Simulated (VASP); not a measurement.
# ZrRh3 (P1) in VASP: single point with r2SCAN

Aim: the single point of ZrRh3 with r2SCAN.

Everything below comes from runs of VASP 6.6.1. Logs are shortened: lines on timing, memory, paths and dates and some standing lists are left out, and cuts for length are marked.

**1. The cell of the first run**

The typed cell holds 4 atoms: a = 3.928 Å, b = 3.930 Å, c = 3.989 Å, α = 89.39°, β = 90.29°, γ = 89.09°.

**2. Single point, r2SCAN**

POSCAR

```
ZrRh3
1.0
    3.9281100000      0.0312400000     -0.0102000000
    0.0312400000      3.9303000000      0.0212800000
   -0.0102000000      0.0212800000      3.9889200000
Zr Rh
1 3
Direct
    0.9989700000      0.0001900000      0.9997700000
    0.9966900000      0.5027100000      0.5081500000
    0.4916700000      0.0071100000      0.5022800000
    0.5050200000      0.4984400000      0.0062200000
```

INCAR.step1

```
PREC     = Accurate       # precision mode
ENCUT    = 520            # plane-wave cutoff, eV
ISMEAR   = 1              # smearing method
SIGMA    = 0.2            # smearing width, eV
LREAL    = False          # projectors in reciprocal space
LASPH    = True           # aspherical terms in the spheres
NELM     = 80             # most SCF steps
NBANDS   = 36             # bands
GGA      = PE             # functional
ALGO     = Normal         # electronic algorithm
EDIFF    = 1E-4           # SCF threshold, eV
LWAVE    = True           # write WAVECAR
LCHARG   = False          # write CHGCAR
```

INCAR.step2

```
PREC     = Accurate       # precision mode
ENCUT    = 520            # plane-wave cutoff, eV
EDIFF    = 1E-6           # SCF threshold, eV
ISMEAR   = 1              # smearing method
SIGMA    = 0.2            # smearing width, eV
LREAL    = False          # projectors in reciprocal space
LASPH    = True           # aspherical terms in the spheres
NELM     = 80             # most SCF steps
ALGO     = Normal         # electronic algorithm
ISIF     = 2              # what is computed and relaxed
LWAVE    = False          # write WAVECAR
LCHARG   = False          # write CHGCAR
METAGGA  = R2SCAN         # meta-GGA
LMIXTAU  = True         
NBANDS   = 36             # bands
ISTART   = 1
```

KPOINTS

```
Automatic mesh
0
Gamma
  3 3 3
```

Potentials or basis: VASP PAW PBE potentials, release 64 (Zr_sv, Rh_pv).

On the command line:

```
$ cat potpaw_PBE.64/Zr_sv/POTCAR potpaw_PBE.64/Rh_pv/POTCAR > POTCAR
$ cp INCAR.step1 INCAR
$ mpirun -np 1 vasp_std > vasp.out
$ cp INCAR.step2 INCAR
$ mpirun -np 1 vasp_std > vasp.out
```

OUTCAR:

```text
PREC = Accurate
   ENCUT = 520
   EDIFF = 1E-6
   ISMEAR = 1
   LREAL = False
   LASPH = True
   NELM = 80
   ISIF = 2
   METAGGA = R2SCAN
   ISTART = 1

 ion  position               nearest neighbor table
   1  0.999  0.000  1.000-   4 2.74   2 2.77   4 2.78   3 2.78   3 2.78   2 2.78   4 2.79   2 2.80
                             3 2.80   4 2.81   3 2.83   2 2.85
   2  0.997  0.503  0.508-   3 2.73   1 2.77   4 2.78   4 2.78   3 2.78   1 2.78   3 2.80   1 2.80
                             3 2.80   4 2.81   4 2.83   1 2.85
   3  0.492  0.007  0.502-   2 2.73   4 2.75   1 2.78   1 2.78   2 2.78   2 2.80   2 2.80   4 2.80
                             1 2.80   4 2.82   4 2.83   1 2.83
   4  0.505  0.498  0.006-   1 2.74   3 2.75   2 2.78   1 2.78   2 2.78   1 2.79   3 2.80   2 2.81
                             1 2.81   3 2.82   3 2.83   2 2.83

  LATTYP: Found a triclinic cell.
 ALAT       =     5.5126450703
 B/A-ratio  =     0.7125884971
 C/A-ratio  =     0.7236072252
 COS(alpha) =     0.0051110563
 COS(beta)  =     0.0112911583
 COS(gamma) =     0.7012618156

  Lattice vectors:

 A1 = (  -3.8968700000,   3.8990600000,   0.0314800000)
 A2 = (  -3.9281100000,  -0.0312400000,   0.0102000000)
 A3 = (  -0.0102000000,   0.0212800000,   3.9889200000)

Analysis of symmetry for initial positions (statically):
=====================================================================
 Subroutine PRICEL returns:
 Original cell was already a primitive cell.

 Routine SETGRP: Setting up the symmetry group for a
 triclinic supercell.

 Subroutine GETGRP returns: Found  1 space group operations
 (whereof  1 operations were pure point group operations)
 out of a pool of  2 trial point group operations.

The static configuration has the point symmetry C_1 .

Analysis of symmetry for dynamics (positions and initial velocities):
=====================================================================
 Subroutine PRICEL returns:
 Original cell was already a primitive cell.

 Routine SETGRP: Setting up the symmetry group for a
 triclinic supercell.

 Subroutine GETGRP returns: Found  1 space group operations
 (whereof  1 operations were pure point group operations)
 out of a pool of  2 trial point group operations.

The dynamic configuration has the point symmetry C_1 .

 Subroutine INISYM returns: Found  1 space group operations
 (whereof  1 operations are pure point group operations),
 and found     1 'primitive' translations

----------------------------------------------------------------------------------------

                                     Primitive cell

  volume of cell :      61.5774

  direct lattice vectors                    reciprocal lattice vectors
     3.928110000  0.031240000 -0.010200000     0.254593196 -0.002027218  0.000661831
     0.031240000  3.930300000  0.021280000    -0.002027218  0.254456995 -0.001362655
    -0.010200000  0.021280000  3.988920000     0.000661831 -0.001362655  0.250703385

  length of vectors
     3.928247465  3.930481760  3.988989803     0.254602127  0.254468719  0.250707962

  position of ions in fractional coordinates (direct lattice)
     0.998970000  0.000190000  0.999770000
     0.996690000  0.502710000  0.508150000
     0.491670000  0.007110000  0.502280000
     0.505020000  0.498440000  0.006220000

  ion indices of the primitive-cell ions
   primitive index   ion index
                 1           1
                 2           2
                 3           3
                 4           4

----------------------------------------------------------------------------------------

 KPOINTS: Automatic mesh

Automatic generation of k-mesh.
 Grid dimensions read from file:
 generate k-points for:    3    3    3

 Generating k-lattice:

  Cartesian coordinates                     Fractional coordinates (reciprocal lattice)
     0.084864399 -0.000675739  0.000220610     0.333333333 -0.000000000  0.000000000
    -0.000675739  0.084818998 -0.000454218     0.000000000  0.333333333 -0.000000000
     0.000220610 -0.000454218  0.083567795    -0.000000000 -0.000000000  0.333333333

  Length of vectors
     0.084867376  0.084822906  0.083569321

  Shift w.r.t. Gamma in fractional coordinates (k-lattice)
     0.000000000  0.000000000  0.000000000

 Subroutine IBZKPT returns following result:
 ===========================================

 Found     14 irreducible k-points:

 Following reciprocal coordinates:
            Coordinates               Weight
  0.000000  0.000000  0.000000      1.000000
  0.333333  0.000000  0.000000      2.000000
  0.000000  0.333333  0.000000      2.000000
  0.333333  0.333333  0.000000      2.000000
 -0.333333  0.333333  0.000000      2.000000
 -0.000000  0.000000  0.333333      2.000000
  0.333333  0.000000  0.333333      2.000000
 -0.333333 -0.000000  0.333333      2.000000
  0.000000  0.333333  0.333333      2.000000
  0.333333  0.333333  0.333333      2.000000
 -0.333333  0.333333  0.333333      2.000000
 -0.000000 -0.333333  0.333333      2.000000
  0.333333 -0.333333  0.333333      2.000000
 -0.333333 -0.333333  0.333333      2.000000
   k-points           NKPTS =     14   k-points in BZ     NKDIM =     14   number of bands    NBANDS=     36
   number of dos      NEDOS =    301   number of ions     NIONS =      4
   total plane-waves  NPLWV =  27000
   dimension x,y,z NGX =    30 NGY =   30 NGZ =   30
   dimension x,y,z NGXF=    60 NGYF=   60 NGZF=   60
   ions per type =               1   3
   NGX,Y,Z   is equivalent  to a cutoff of  12.70, 12.69, 12.50 a.u.
   NGXF,Y,Z  is equivalent  to a cutoff of  25.39, 25.38, 25.01 a.u.
 SYSTEM =  unknown system
   PREC   = accura    normal or accurate (medium, high low for compatibility)
   ISTART =      1    job   : 0-new  1-cont  2-samecut
   ICHARG =      0    charge: 1-file 2-atom 10-const
   ISPIN  =      1    spin polarized calculation?
   LNONCOLLINEAR =      F non collinear calculations
   LSORBIT =      F    spin-orbit coupling
   LASPH  =      T    aspherical Exc in radial PAW
   ENCUT  =  520.0 eV  38.22 Ry    6.18 a.u.   7.30  7.31  7.42*2*pi/ulx,y,z
   NELM   =     80;   NELMIN=  2; NELMDL=  0     # of ELM steps
   EDIFF  = 0.1E-05   stopping-criterion for ELM
   LREAL  =      F    real-space projection
   EDIFFG = 0.1E-04   stopping-criterion for IOM
   NSW    =      0    number of steps for IOM
   IBRION =     -1    ionic relax: 0-MD 1-quasi-New 2-CG
   NFREE  =      0    steps in history (QN), initial steepest desc. (CG)
   ISIF   =      2    stress and relaxation
   ISYM   =      2    0-nonsym 1-usesym 2-fastsym
   POTIM  = 0.5000    time-step for ionic-motion
   TEBEG  =    0.0;   TEEND  =   0.0 temperature during run
   PSTRESS=    0.0 pullay stress
   NELECT =      57.0000    total number of electrons
   NUPDOWN=      -1.0000    fix difference up-down
   EMIN   =  10.00;   EMAX   =-10.00  energy-range for DOS
   EFERMI =   0.00;   METHOD = LEGACY
   ISMEAR =     1;   SIGMA  =   0.20  broadening in eV -4-tet -1-fermi 0-gaus
   EFERMI_NEDOS =   21; number of points for ismear=-14 and -15
   IALGO  =     38    algorithm
   IMIX   =      4    mixing-type and parameters
     AMIX     =   0.40;   BMIX     =  1.00
     AMIX_MAG =   1.60;   BMIX_MAG =  1.00
  volume/ion in A,a.u.               =      15.39       103.89
  Fermi-wavevector in a.u.,A,eV,Ry     =   1.595484  3.015028 34.634587  2.545570
  Thomas-Fermi vector in A             =   2.693396
   LORBIT       =      0    0 simple, 1 ext, 2 COOP (PROOUT), +10 PAW based schemes
   METAGGA = R2SCAN    functional components
   LHFCALC =     F    Hartree Fock is set to
   AEXX    =    0.0000 exact exchange contribution
   IVDW    =     0    specifies the selected vdW correction
   LEPSILON=     F    determine dielectric tensor
   LRPA    =     F    only Hartree local field effects (RPA)
 non-spin polarized calculation
 Methfessel and Paxton  Order N= 1 SIGMA  =   0.20
  energy-cutoff  :      520.00
  volume of cell :       61.58
 maximum number of plane-waves:      1681
 NGX is ok and might be reduce to    30
   NGX = 15   NGY = 15   NGZ = 15

 number of electron      57.0000007 magnetization

 Free energy of the ion-electron system (eV)
  ---------------------------------------------------
  ext. energy  EPLUGINS =         0.00000000
  ---------------------------------------------------
  free energy    TOTEN  =       -97.98441386 eV

  energy without entropy =      -97.92741237  energy(sigma->0) =      -97.96541336

 E-fermi :  11.0367     XC(G=0): -14.3426

 val. band max:       11.0078295309   @ k =  -0.3333   0.3333   0.0000
 cond. band min:      11.0450237273   @ k =   0.0000   0.3333   0.3333
 fundamental gap:      0.0371941964
 Fermi energy:        11.0367186775

 k-point     1 :       0.0000    0.0000    0.0000
  band No.  band energies     occupation
      1     -39.4422      2.00000
      2     -36.6732      2.00000
      3     -36.6569      2.00000
      4     -36.6433      2.00000
      5     -36.4448      2.00000
      6     -36.4438      2.00000
[... 28 lines left out ...]
     35      16.2073      0.00000
     36      16.2329      0.00000

 k-point     2 :       0.3333    0.0000    0.0000
  band No.  band energies     occupation
      1     -39.4540      2.00000
      2     -36.6155      2.00000
      3     -36.5935      2.00000
      4     -36.5642      2.00000
      5     -36.4640      2.00000
      6     -36.4549      2.00000
[... 28 lines left out ...]
     35      16.0655      0.00000
     36      19.3554      0.00000

 k-point     3 :       0.0000    0.3333    0.0000
  band No.  band energies     occupation
      1     -39.4540      2.00000
      2     -36.6122      2.00000
      3     -36.5988      2.00000
      4     -36.5639      2.00000
      5     -36.4640      2.00000
      6     -36.4555      2.00000
[... 28 lines left out ...]
     35      16.0679      0.00000
     36      19.3420      0.00000

 k-point     4 :       0.3333    0.3333    0.0000
  band No.  band energies     occupation
      1     -39.4539      2.00000
      2     -36.6427      2.00000
      3     -36.5538      2.00000
      4     -36.5446      2.00000
      5     -36.5188      2.00000
      6     -36.4574      2.00000
[... 28 lines left out ...]
     35      15.2846      0.00000
     36      17.7092      0.00000

 k-point     5 :      -0.3333    0.3333    0.0000
  band No.  band energies     occupation
      1     -39.4552      2.00000
      2     -36.6124      2.00000
      3     -36.5748      2.00000
      4     -36.5417      2.00000
      5     -36.4953      2.00000
      6     -36.4609      2.00000
[... 265 lines left out ...]
 k-point    12 :      -0.0000   -0.3333    0.3333
  band No.  band energies     occupation
      1     -39.4564      2.00000
      2     -36.6017      2.00000
      3     -36.5680      2.00000
      4     -36.5475      2.00000
      5     -36.5010      2.00000
      6     -36.4669      2.00000
[... 28 lines left out ...]
     35      15.0773      0.00000
     36      17.4185      0.00000

 k-point    13 :       0.3333   -0.3333    0.3333
  band No.  band energies     occupation
      1     -39.4475      2.00000
      2     -36.6788      2.00000
      3     -36.6006      2.00000
      4     -36.5867      2.00000
      5     -36.5800      2.00000
      6     -36.3883      2.00000
[... 28 lines left out ...]
     35      16.6564      0.00000
     36      16.7566      0.00000

 k-point    14 :      -0.3333   -0.3333    0.3333
  band No.  band energies     occupation
      1     -39.4458      2.00000
      2     -36.6986      2.00000
      3     -36.6028      2.00000
      4     -36.5992      2.00000
      5     -36.5672      2.00000
      6     -36.3893      2.00000
[... 28 lines left out ...]
     35      16.5883      0.00000
     36      16.7687      0.00000

------------------------ aborting loop because EDIFF is reached ----------------------------------------

  FORCE on cell =-STRESS in cart. coord.  units (eV):
  Direction    XX          YY          ZZ          XY          YZ          ZX
  --------------------------------------------------------------------------------------
  -------------------------------------------------------------------------------------
  Total       -0.7382004     -0.6738160     -0.5775598     -0.7262733     -0.4575116      0.1934397
  in kB      -19.2071612    -17.5319499    -15.0274696    -18.8968294    -11.9039465      5.0330869
  external PRESSURE =     -17.2555269 kB  Pullay stress =       0.0000000 kB

 VOLUME and BASIS-vectors are now :
 -----------------------------------------------------------------------------
  energy-cutoff  :      520.00
  volume of cell :       61.58
      direct lattice vectors                 reciprocal lattice vectors
     3.928110000  0.031240000 -0.010200000     0.254593196 -0.002027218  0.000661831
     0.031240000  3.930300000  0.021280000    -0.002027218  0.254456995 -0.001362655
    -0.010200000  0.021280000  3.988920000     0.000661831 -0.001362655  0.250703385

 POSITION                                       TOTAL-FORCE (eV/Angst)
 -----------------------------------------------------------------------------------
      3.91387      0.05323      3.97782        -0.003337     -0.033997      0.107577
      3.92563      2.01775      2.02750         0.038176      0.034120     -0.198846
      1.92643      0.05399      1.99869         0.291532     -0.224260      0.117073
      1.99928      1.97493      0.03027        -0.326370      0.224137     -0.025804
 -----------------------------------------------------------------------------------
    total drift:                               -0.000186      0.000261      0.000366

  FREE ENERGIE OF THE ION-ELECTRON SYSTEM (eV)
  ---------------------------------------------------
  free  energy   TOTEN  =       -97.9844138616 eV

  energy  without entropy=      -97.9274123683  energy(sigma->0) =      -97.96541336
```

It took 2 min on 1 thread of AMD EPYC 7R43 (Zen 3), shared host; peak memory 0.15 GiB.

Results:

- Free energy: -97.9844 eV
- Pressure: -1.7 GPa
- Largest force: 0.397 eV/Å

Forces on the atoms (eV/Å):
```
Zr  -0.003 -0.034  0.108
Rh   0.038  0.034 -0.199
Rh   0.292 -0.224  0.117
Rh  -0.326  0.224 -0.026
```

Caveat: the k points lie up to 0.53 Å⁻¹ apart; the PAW data sets were made with another functional, which shifts forces and pressure a little.
